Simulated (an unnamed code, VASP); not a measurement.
**GaN: VASP beside the unnamed code**

Wanted: the spread between two codes on one cell, functional and k mesh. The cell is taken from a series of runs on this material, whose earlier steps may have relaxed, scaled, displaced or heated it; both programs get it as it stands.

Program: the unnamed code. Level of theory: plane waves, with VASP 6.6.1 beside it; PBE. Results are calculated unless marked as measured.

**1. Set-up**

It takes space group Imm2 (No. 44, orthorhombic). The conventional cell has a = 3.227 Å, b = 3.345 Å, c = 4.444 Å, α = 90.00°, β = 90.00°, γ = 90.00°. Nearest to N lie 4 Ga at 1.97 to 2.00 Å. Nearest to Ga lie 4 N at 1.97 to 2.00 Å. Farther neighbours and most contacts between anions are not listed.

As a file:

```xyz
2
Lattice="0.0416 2.3238 2.2221 2.3238 0.0416 2.2221 2.3654 2.3654 0.0000" Properties=species:S:1:pos:R:3 pbc="T T T"
N     1.1827    1.1827    1.1008
Ga    2.3654    2.3654    0.0103
```

**2. VASP: zone-centre phonons, PBE**

Second derivatives magnify differences that forces hide, and they need a tight electronic threshold.

Lines of VASP's logs that name or quote its potential files are left out.

Input file INCAR:

```
SYSTEM = GaN
PREC = Accurate
ENCUT = 600
EDIFF = 1E-08
NELM = 120
ISMEAR = 0
SIGMA = 0.01
LREAL = .FALSE.
ALGO = Normal
GGA = PE
NBANDS = 15
LORBIT = 11
LWAVE = .FALSE.
LCHARG = .FALSE.
ISIF = 2
IBRION = 8
LASPH = .TRUE.
GGA_COMPAT = .FALSE.
EFERMI = MIDGAP
KPAR = 2
```

Input file POSCAR:

```
GaN
1.0
    0.0416271170      2.3237635652      2.2220765980
    2.3237635652      0.0416271170      2.2220765980
    2.3653906822      2.3653906822      0.0000000000
N Ga
1 1
Direct
    0.2476872411      0.2476872411      0.2523127589
    0.0023127589      0.0023127589      0.9976872411
```

Input file KPOINTS:

```
Automatic mesh
0
Gamma
16 16 16
0 0 0
```

Potentials, in the order of the species: N and Ga_d (PBE family, release 64).

On the command line:

```sh
$ mpirun -np 2 vasp_std
```

Numbers of over 12 decimals in the logs are rounded to 6 here.

What it wrote:

```text
[banner, memory and clock lines left out]
running    2 mpi-ranks, on    1 nodes
 distrk:  each k-point on    1 cores,    2 groups
 distr:  one band on    1 cores,    1 groups

 POSCAR found type information on POSCAR N Ga
 POSCAR found :  2 types and       2 ions
 LDA part: xc-table for (Slater+PW92), standard interpolation
 POSCAR, INCAR and KPOINTS ok, starting setup
 FFT: planning ... GRIDC
 FFT: planning ... GRID_SOFT
 FFT: planning ... GRID
 WAVECAR not read
 entering main loop
       N       E                     dE             d eps       ncg     rms          rms(c)
DAV:   1     0.939179399717E+02    0.93918E+02   -0.10216E+04 20252   0.230E+03
DAV:   2    -0.661280175159E+01   -0.10053E+03   -0.93290E+02 21290   0.370E+02
DAV:   3    -0.139517949981E+02   -0.73390E+01   -0.72970E+01 20800   0.844E+01
DAV:   4    -0.140557290853E+02   -0.10393E+00   -0.10390E+00 24104   0.110E+01
DAV:   5    -0.140571045087E+02   -0.13754E-02   -0.13754E-02 21938   0.112E+00    0.755E+00
DAV:   6    -0.121305539318E+02    0.19266E+01   -0.52624E+00 28095   0.414E+01    0.268E+00
DAV:   7    -0.121340752015E+02   -0.35213E-02   -0.31637E-01 20289   0.733E+00    0.173E+00
DAV:   8    -0.121308405450E+02    0.32347E-02   -0.71865E-02 20702   0.361E+00    0.839E-01
DAV:   9    -0.121260521548E+02    0.47884E-02   -0.15905E-02 28284   0.287E+00    0.226E-01
DAV:  10    -0.121264641368E+02   -0.41198E-03   -0.14963E-03 20515   0.527E-01    0.114E-01
DAV:  11    -0.121263867880E+02    0.77349E-04   -0.25840E-04 27292   0.284E-01    0.690E-03
DAV:  12    -0.121263927422E+02   -0.59543E-05   -0.27643E-05 21788   0.635E-02    0.567E-03
DAV:  13    -0.121263926907E+02    0.51517E-07   -0.12704E-06 23677   0.121E-02    0.153E-03
DAV:  14    -0.121263926379E+02    0.52812E-07   -0.58914E-08 24482   0.290E-03    0.717E-04
DAV:  15    -0.121263926431E+02   -0.51555E-08   -0.48333E-09 16427   0.691E-04
   1 F= -.12126393E+02 E0= -.12126393E+02  d E =0.000000E+00
 Linear response reoptimize wavefunctions to high precision
DAV:   1    -0.121263926525E+02   -0.94151E-08   -0.55020E-10 14838   0.297E-04
DAV:   2    -0.121263926525E+02   -0.59117E-11   -0.11354E-10 11429   0.120E-04
 Linear response DOF=           4
 Linear response progress:
  Degree of freedom:   1/  4
       N       E                     dE             d eps       ncg     rms          rms(c)
RMM:   1    -0.234825155197E+00   -0.23483E+00    0.13775E-01147995   0.380E+00
RMM:   2    -0.229529541368E+00    0.52956E-02   -0.84146E-03108891   0.101E+00    0.132E-01
RMM:   3    -0.230711554556E+00   -0.11820E-02   -0.12952E-03121244   0.311E-01    0.670E-02
RMM:   4    -0.232028880869E+00   -0.13173E-02   -0.31317E-04117152   0.130E-01    0.186E-02
RMM:   5    -0.232169297484E+00   -0.14042E-03   -0.16068E-05124867   0.393E-02    0.398E-03
RMM:   6    -0.232084586619E+00    0.84711E-04   -0.12576E-06117402   0.103E-02    0.166E-03
RMM:   7    -0.232060997054E+00    0.23590E-04   -0.11371E-07124028   0.311E-03    0.843E-05
RMM:   8    -0.232062011051E+00   -0.10140E-05   -0.11167E-08121754   0.698E-04    0.482E-05
RMM:   9    -0.232061566673E+00    0.44438E-06   -0.15586E-09122323   0.224E-04    0.590E-06
RMM:  10    -0.232061504594E+00    0.62079E-07   -0.74870E-10124596   0.720E-05    0.379E-06
RMM:  11    -0.232061546560E+00   -0.41966E-07   -0.60282E-10125069   0.280E-05    0.638E-07
RMM:  12    -0.232061550885E+00   -0.43251E-08   -0.65072E-10114760   0.137E-05    0.227E-07
 first order change of Fermi-energy   0.11631E-03
 force on displaced ion       1 direction 1 : -10.691   0.740   0.000
 Linear response progress:
  Degree of freedom:   2/  4
       N       E                     dE             d eps       ncg     rms          rms(c)
RMM:   1    -0.234968840460E+00   -0.23497E+00    0.13120E-01 43351   0.376E+00
RMM:   2    -0.229820380928E+00    0.51485E-02   -0.83028E-03 32936   0.995E-01    0.130E-01
RMM:   3    -0.231003834724E+00   -0.11835E-02   -0.12350E-03 36490   0.304E-01    0.664E-02
RMM:   4    -0.232320880509E+00   -0.13170E-02   -0.28883E-04 35220   0.126E-01    0.188E-02
RMM:   5    -0.232461519856E+00   -0.14064E-03   -0.15096E-05 37494   0.376E-02    0.346E-03
RMM:   6    -0.232385114590E+00    0.76405E-04   -0.11959E-06 35276   0.103E-02    0.161E-03
RMM:   7    -0.232366304201E+00    0.18810E-04   -0.94068E-08 37701   0.286E-03    0.310E-04
RMM:   8    -0.232363567466E+00    0.27367E-05   -0.77481E-09 36507   0.853E-04    0.416E-05
RMM:   9    -0.232363575505E+00   -0.80392E-08   -0.23078E-09 37860   0.242E-04    0.223E-05
 first order change of Fermi-energy   0.61427E-01
 force on displaced ion       1 direction 3 :   0.000   0.000 -10.358
 Linear response progress:
  Degree of freedom:   3/  4
       N       E                     dE             d eps       ncg     rms          rms(c)
RMM:   1    -0.160981994983E+00   -0.16098E+00    0.19225E-01 78884   0.860E+00
RMM:   2    -0.159283742487E+00    0.16983E-02   -0.30879E-02121876   0.164E+00    0.526E-02
RMM:   3    -0.159441267168E+00   -0.15752E-03   -0.23404E-03123189   0.401E-01    0.326E-02
RMM:   4    -0.159020955605E+00    0.42031E-03   -0.18657E-04128804   0.123E-01    0.351E-03
RMM:   5    -0.159027122609E+00   -0.61670E-05   -0.14699E-05133909   0.368E-02    0.219E-03
RMM:   6    -0.159031453065E+00   -0.43305E-05   -0.13474E-06131093   0.126E-02    0.415E-04
RMM:   7    -0.159032215026E+00   -0.76196E-06   -0.67448E-08135813   0.438E-03    0.336E-04
RMM:   8    -0.159034012199E+00   -0.17972E-05   -0.16335E-08129558   0.172E-03    0.449E-05
RMM:   9    -0.159034009017E+00    0.31820E-08    0.38871E-08136045   0.628E-04    0.151E-05
 first order change of Fermi-energy  -0.73188E-05
 force on displaced ion       2 direction 1 : -10.682   0.741   0.000
 Linear response progress:
  Degree of freedom:   4/  4
       N       E                     dE             d eps       ncg     rms          rms(c)
RMM:   1    -0.160311722562E+00   -0.16031E+00    0.22180E-01 23784   0.867E+00
RMM:   2    -0.159011757461E+00    0.13000E-02   -0.31146E-02 36467   0.164E+00    0.523E-02
RMM:   3    -0.159148045972E+00   -0.13629E-03   -0.21077E-03 37213   0.386E-01    0.321E-02
RMM:   4    -0.158783609814E+00    0.36444E-03   -0.15419E-04 38716   0.116E-01    0.663E-03
RMM:   5    -0.158714517631E+00    0.69092E-04   -0.14492E-05 39897   0.382E-02    0.211E-03
RMM:   6    -0.158720398230E+00   -0.58806E-05   -0.16318E-06 40051   0.123E-02    0.691E-04
RMM:   7    -0.158722052967E+00   -0.16547E-05   -0.32272E-07 40199   0.453E-03    0.245E-04
RMM:   8    -0.158723932075E+00   -0.18791E-05   -0.51072E-08 39594   0.172E-03    0.408E-05
RMM:   9    -0.158723789334E+00    0.14274E-06   -0.12418E-08 40360   0.676E-04    0.203E-05
RMM:  10    -0.158723821272E+00   -0.31938E-07    0.24897E-09 40315   0.264E-04    0.102E-05
RMM:  11    -0.158723819871E+00    0.14017E-08   -0.64580E-09 37124   0.131E-04    0.199E-06
 first order change of Fermi-energy  -0.60225E-01
 force on displaced ion       2 direction 3 :  -0.000  -0.000 -10.357
 Linear response finished
```

From OUTCAR (step 2):

```text
ion  position               nearest neighbor table
   1  0.248  0.248  0.252-   2 1.97   2 1.97   2 2.00   2 2.00
   2  0.002  0.002  0.998-   1 1.97   1 1.97   1 2.00   1 2.00

  LATTYP: Found a body centered orthorhombic cell.
 ALAT       =     3.2274283162
 B/A-ratio  =     1.0364808310
 C/A-ratio  =     1.3769951678

 Subroutine GETGRP returns: Found  4 space group operations
 (whereof  4 operations were pure point group operations)

The static configuration has the point symmetry C_2v.

 Found    621 irreducible k-points:

   k-points           NKPTS =    621   k-points in BZ     NKDIM =    621   number of bands    NBANDS=     15

   dimension x,y,z NGX =    28 NGY =   28 NGZ =   28
   dimension x,y,z NGXF=    56 NGYF=   56 NGZF=   56

   ENCUT  =  600.0 eV  44.10 Ry    6.64 a.u.   6.42  6.42  6.68*2*pi/ulx,y,z

   NELECT =      18.0000    total number of electrons

 k-points in reciprocal lattice and weights: Automatic mesh
   0.00000000  0.00000000  0.00000000       0.000
   0.06250000  0.00000000  0.00000000       0.001
   0.12500000  0.00000000  0.00000000       0.001
   0.18750000 -0.00000000  0.00000000       0.001
   0.25000000  0.00000000  0.00000000       0.001
   0.31250000 -0.00000000  0.00000000       0.001
   0.37500000 -0.00000000  0.00000000       0.001
   0.43750000  0.00000000  0.00000000       0.001
   0.50000000  0.00000000  0.00000000       0.000
[...]
0.25000000  0.25000000  0.50000000       0.000
  -0.25000000  0.25000000  0.50000000       0.000

 average (electrostatic) potential at core
       1 -62.5642       2 -64.0437

  Total       -0.7379088     -0.7379088     -0.0096604     -0.7278407      0.0000000      0.0000000
  in kB      -49.2810304    -49.2810304     -0.6451671    -48.6086350      0.0000000      0.0000000
  external PRESSURE =     -33.0690760 kB  Pullay stress =       0.0000000 kB

  energy-cutoff  :      600.00
  volume of cell :       23.99
      direct lattice vectors                 reciprocal lattice vectors
     0.041627117  2.323763565  2.222076598    -0.219092947  0.219092947  0.225014745
     2.323763565  0.041627117  2.222076598     0.219092947 -0.219092947  0.225014745
     2.365390682  2.365390682  0.000000000     0.211381572  0.211381572 -0.225014745

 POSITION                                       TOTAL-FORCE (eV/Angst)
 -----------------------------------------------------------------------------------
      1.18270      1.18270      1.10076         0.000000      0.000000      0.002853
      2.36539      2.36539      0.01028         0.000000      0.000000     -0.002853
 -----------------------------------------------------------------------------------
    total drift:                                0.000002      0.000002     -0.000182

 Eigenvectors and eigenvalues of the dynamical matrix
 ----------------------------------------------------

   1 f  =   15.478371 THz    97.253474 2PiTHz  516.302885 cm-1    64.013370 meV
             X         Y         Z           dx          dy          dz
      1.182695  1.182695  1.100760     0.645322   -0.645322    0.000000
      2.365391  2.365391  0.010278    -0.289066    0.289066   -0.000000

   2 f  =   14.734453 THz    92.579297 2PiTHz  491.488439 cm-1    60.936773 meV
             X         Y         Z           dx          dy          dz
      1.182695  1.182695  1.100760    -0.000000   -0.000000    0.912567
      2.365391  2.365391  0.010278     0.000000    0.000000   -0.408927

   3 f  =   14.440928 THz    90.735023 2PiTHz  481.697492 cm-1    59.722850 meV
             X         Y         Z           dx          dy          dz
      1.182695  1.182695  1.100760    -0.645332   -0.645332   -0.000000
      2.365391  2.365391  0.010278     0.289045    0.289045    0.000000

   4 f/i=    0.000137 THz     0.000860 2PiTHz    0.004567 cm-1     0.000566 meV
             X         Y         Z           dx          dy          dz
      1.182695  1.182695  1.100760    -0.000000   -0.000000   -0.408927
      2.365391  2.365391  0.010278    -0.000000   -0.000000   -0.912567

   5 f/i=    0.002268 THz     0.014251 2PiTHz    0.075658 cm-1     0.009380 meV
             X         Y         Z           dx          dy          dz
      1.182695  1.182695  1.100760     0.289066   -0.289066    0.000000
      2.365391  2.365391  0.010278     0.645322   -0.645322    0.000000

   6 f/i=    0.002603 THz     0.016355 2PiTHz    0.086824 cm-1     0.010765 meV
             X         Y         Z           dx          dy          dz
      1.182695  1.182695  1.100760     0.289045    0.289045   -0.000000
      2.365391  2.365391  0.010278     0.645332    0.645332   -0.000000

 ELASTIC MODULI CONTR FROM IONIC RELAXATION (kBar)
 Direction    XX          YY          ZZ          XY          YZ          ZX
 --------------------------------------------------------------------------------
 XX          -8.1203     -8.1203     -8.9197     40.8881     -0.0000      0.0000
 YY          -8.1203     -8.1203     -8.9197     40.8881      0.0000     -0.0000
 ZZ          -8.9197     -8.9197     -9.7978     44.9133     -0.0000     -0.0000
 XY          40.8881     40.8881     44.9133   -205.8846      0.0000      0.0000
 YZ          -0.0000      0.0000     -0.0000      0.0000   -218.7608     67.5989
 ZX           0.0000     -0.0000     -0.0000      0.0000     67.5989   -214.2180
 --------------------------------------------------------------------------------
```

**3. The unnamed code: zone-centre phonons, PBE**

The unnamed code runs on its PAW soft_1 files.

The same cell, functional and mesh now go to the unnamed code, which takes its cutoff from its data sets.

Input file input.yaml:

```yaml
crystal:
  lattice:
    - [0.041627117, 2.3237635652, 2.222076598]
    - [2.3237635652, 0.041627117, 2.222076598]
    - [2.3653906822, 2.3653906822, 0.0]
  atoms:
    - { symbol: "N", position: [0.2476872411, 0.2476872411, 0.2523127589] }
    - { symbol: Ga, position: [0.0023127589, 0.0023127589, -0.0023127589] }
kpoints:
  mp_grid: { grid: [16, 16, 16] }
hamiltonian:
  xc: pbe
  pseudopotentials: { kind: paw, paw: { folder: soft_1 } }
scf:
  occupations: { method: fixed }
output:
  eigenvalues: true
phonons:
  method: dfpt
```

On the command line:

```sh
$ dft run input.yaml --threads 4 --pin off --max-ram 10240MiB --backend cpu --events-out ev --progress --plain --runs-dir out
```

What it wrote:

```text
zone centre: on kpoints.mp_grid the ground state, and the responses unless they are solved on pairs of k-points, stand on 1098 of the mesh's 4096 k-points, reduced under 2 symmetry operations, with k and −k counted as one. Each operation leaves every solved displacement unchanged or reverses it
Engine: dft, x86_64-unknown-linux-gnu
Pseudopotentials: kind: paw
Pseudopotential: N, paw, valence charge 5, recommended cutoff 420 eV (normal), soft_1/N.paw
Pseudopotential: Ga, paw, valence charge 13, recommended cutoff 420 eV (normal), soft_1/Ga.paw
Functional definition: PBE
  parameter kappa = 0.804
  parameter beta = 0.066725
  exchange = pbe_x(kappa = kappa, mu = beta*pi^2/3)
  correlation = pbe_c(beta = beta)
Crystal: 2 atoms, lattice volume = 23.990 Å³
Basis set: ecut = 420 eV, 487 PW (Γ), exchange–correlation on 48×48×48 points (8 copies of the dense FFT grid, shifted against one another)
Bands: 13, of which v1, the nominal top of the filled ones, is band 9 counted from 1 (8 counted from 0)
Symmetry: 4 space group operations
k-points: 1098 of 4096 (irreducible under 2 space group operations, time reversal used)
Non-local potential: N, projectors of the file, l = 0: 2, l = 1: 2, l = 2: 1
Non-local potential: Ga, projectors of the file, l = 0: 2, l = 1: 2, l = 2: 3, l = 3: 1
PAW form: soft (Blöchl's): semilocal exchange-correlation on the pseudo side does not see the compensation charge
PAW one-centre angular grid: N, 110 points (default); XC on 64 Gauss nodes
PAW one-centre angular grid: Ga, 590 points (default); XC on 64 Gauss nodes
Initial density: superposition of atomic densities (chi_scale 0.1, normalization cell, long waves kept (reshape's long-wave potential 0.00 eV rms))
Initial wavefunctions: pseudopotential atomic-orbital guess
Functional: x = pbe(κ = 0.804, μ = 0.219515), c = pbe(β = 0.066725)
SCF iter   1: F=—  HF=-4168.500280 eV  |F-HF|=—  |Δ(HF+E_count)|=         —  Δρ=1.06e-1  dr2=2.32e0  ethr=3.10e-3  ⟨swp⟩=4.0  Hψ=62898  notcnv=0  defer=1959
preconditioner: auto → none  [insulator: Δε(μ)=2.088 eV  Ē_g=18.750 eV  n_scr=8 (ndim 8)  ℏωp=32.2 eV  f_vac=0.000  ε∞_Penn≈3.9]
SCF iter   2: F=—  HF=-4168.018728 eV  |F-HF|=—  |Δ(HF+E_count)|=   4.82e-1  Δρ=6.02e-2  dr2=5.53e-1  ethr=3.10e-3  ⟨swp⟩=2.1  Hψ=34812  notcnv=0  defer=415
SCF iter   3: F=—  HF=-4167.891147 eV  |F-HF|=—  |Δ(HF+E_count)|=   1.28e-1  Δρ=1.99e-2  dr2=4.89e-2  ethr=3.07e-3  ⟨swp⟩=2.0  Hψ=19827  notcnv=0  defer=2190
SCF iter   4: F=—  HF=-4167.886656 eV  |F-HF|=—  |Δ(HF+E_count)|=   4.49e-3  Δρ=7.95e-3  dr2=6.77e-3  ethr=2.72e-4  ⟨swp⟩=2.1  Hψ=28440  notcnv=0  defer=2194
SCF iter   5: F=—  HF=-4167.883885 eV  |F-HF|=—  |Δ(HF+E_count)|=   2.77e-3  Δρ=8.84e-4  dr2=8.67e-5  ethr=3.76e-5  ⟨swp⟩=2.0  Hψ=26006  notcnv=0  defer=2196
SCF iter   6: F=—  HF=-4167.883916 eV  |F-HF|=—  |Δ(HF+E_count)|=   3.14e-5  Δρ=2.56e-4  dr2=8.41e-6  ethr=4.81e-7  ⟨swp⟩=2.0  Hψ=26262  notcnv=0  defer=2196
SCF iter   7: F=—  HF=-4167.883914 eV  |F-HF|=—  |Δ(HF+E_count)|=   2.26e-6  Δρ=2.88e-5  dr2=1.03e-7  ethr=4.67e-8  ⟨swp⟩=2.0  Hψ=23768  notcnv=0
SCF iter   8: F=—  HF=-4167.883914 eV  |F-HF|=—  |Δ(HF+E_count)|=   2.41e-7  Δρ=2.38e-6  dr2=9.24e-10  ethr=5.73e-10  ⟨swp⟩=2.0  Hψ=24149  notcnv=0
SCF iter   9: F=-4167.883914 eV  HF=-4167.883914 eV  |F-HF|=9.09e-12  |Δ(HF+E_count)|=  3.33e-10  Δρ=2.31e-7  dr2=1.28e-11  ethr=1.00e-12  ⟨swp⟩=6.8  Hψ=74722  notcnv=0
SCF 1 converged in 9 iterations: F = -4167.883914 eV  dr2 = 1.28e-11
  greatest PAW one-centre occupation: 0.995 electrons in one spin orbital (limit 2), on the Ga atom at site 1 (counted from 0), in its partial waves of l = 2
DFPT response loops at Γ: preconditioner auto → none (the input reference at scf.mixing.eps_inf says where Resta's filter doesn't serve); β = 0.50; Broyden in place of MSR1
SCF converged after 9 iterations
Free energy (F): -4167.883914 eV
Harris-Foulkes:  -4167.883914 eV  (|F-HF|=9.09e-12)
Internal energy: -4167.883914 eV  (E = F + TS)
E sigma→0 (E₀):  -4167.883914 eV
Fermi energy:    9.057926 eV
--- Per-component energies (eV) ---
  E_band       = -17.040645
  E_kinetic    = 238.899817
  E_local      = -1450.469712  (includes V_loc(G=0)·N_el)
  E_nonlocal   = -54.897012
  E_hartree    = 907.580384
  E_xc         = -121.682875
  E_vxc        = -130.084815  (∫ρ·V_xc dr)
  E_paw        = -2124.272702  (= ΣΔE_a)
  E_vpaw       = -435.650464  (= ΣTr[D̂ρ^β])
  E_aug_tail   = 0.000735  (compensation charges beyond the density's cutoff)
  E_ewald      = -1563.042550
  E_smearing   = -0.000000  (= −TS)
  E_closure    = 0.000000  (closes the sum)
  Σ components = -4167.883914   (vs F -4167.883914, Δ=0.00e0)
--- Band table (eV; the first three rows and the last of 1098) ---
  k-point 0: bands = [... 5 lower, -4.2428, 8.7930, 8.9756, 9.0579, 10.3313, 18.6646, 18.9230, 19.3889]
  k-point 1: bands = [... 5 lower, -4.2426, 8.3080, 8.9333, 8.9543, 10.8005, 18.5268, 18.9397, 19.4320]
  k-point 2: bands = [... 5 lower, -4.2416, 7.3158, 8.8162, 8.8494, 11.5477, 18.0983, 19.1256, 19.5244]
  k-point 1097: bands = [... 5 lower, -2.3893, 3.3238, 5.9743, 6.4248, 12.0591, 14.9465, 20.7057, 22.1186]
--- Phonons (Γ-DFPT): 4 representative perturbations + reference, on 1098 of 4096 k-points (Σ response iterations 12) ---
  k mesh reduced under 2 symmetry operations, with k and −k counted as one. Each operation leaves every solved displacement unchanged or reverses it
  ASR residual: 1.243e-4 → 0.000e0 eV/Å²; symmetrization residual: 1.044e-6 eV/Å²
  ASR residual per site (eV/Å²): 1.24e-4 4.98e-5
  Γ frequencies (cm⁻¹): 0.00 0.00 0.00 484.56 494.07 519.27
  non-analytic LO–TO correction: not included (Born effective charges unavailable; polar crystals: no LO–TO splitting at Γ)
```

It took 25 s on 4 threads of Intel Xeon Platinum 8375C at 2.90GHz (Ice Lake), shared host; peak memory 1.3 GiB.

**4. Side by side**

Known differences besides the potentials themselves: fixed occupations in the unnamed code, narrow Gaussian smearing in VASP; the cutoff is 420 eV in the unnamed code and 600 eV in VASP. Total energies have different zeros and are not compared.

Compared:

```
             quantity  unnamed  VASP  difference
optical mode 1 (cm⁻¹)   484.6  481.7     +0.59 %
optical mode 2 (cm⁻¹)   494.1  491.5     +0.53 %
optical mode 3 (cm⁻¹)   519.3  516.3     +0.57 %
```

Modes are paired by rising frequency, not by their patterns, so a pair may set unlike modes beside each other; they are those without the splitting of longitudinal modes.

**5. Results**

- r.m.s. difference of the optical zone-centre modes, each program's sorted by frequency (zone-centre phonons, PBE): 2.8 cm⁻¹
- difference in optical mode 1 (zone-centre phonons, PBE): +0.6 %

What this shows: The r.m.s. difference of the optical zone-centre modes, each program's sorted by frequency is 2.8 cm⁻¹ (zone-centre phonons, PBE). Among the rows given in per cent, the largest difference of the zone-centre phonons, PBE pair is in optical mode 1, +0.6 %. Such differences can come from data sets, numerical settings and the points named under the comparisons, not from the functional's error against experiment.

[Lines on the potential files, build, host, timing and source positions are cut from VASP's logs without a mark.]

[Logs are printed without paths, hosts, clocks, repeated set-up lines and the standing remarks that a program may print on its own settings, such as how far it seeks lower states.]

[Hosts, paths, dates, database ids (printed as entryN), source tags and the programs' standing remarks are cut or masked in the printed files.]

[VASP runs that did not converge can be left out without a line of their own.]
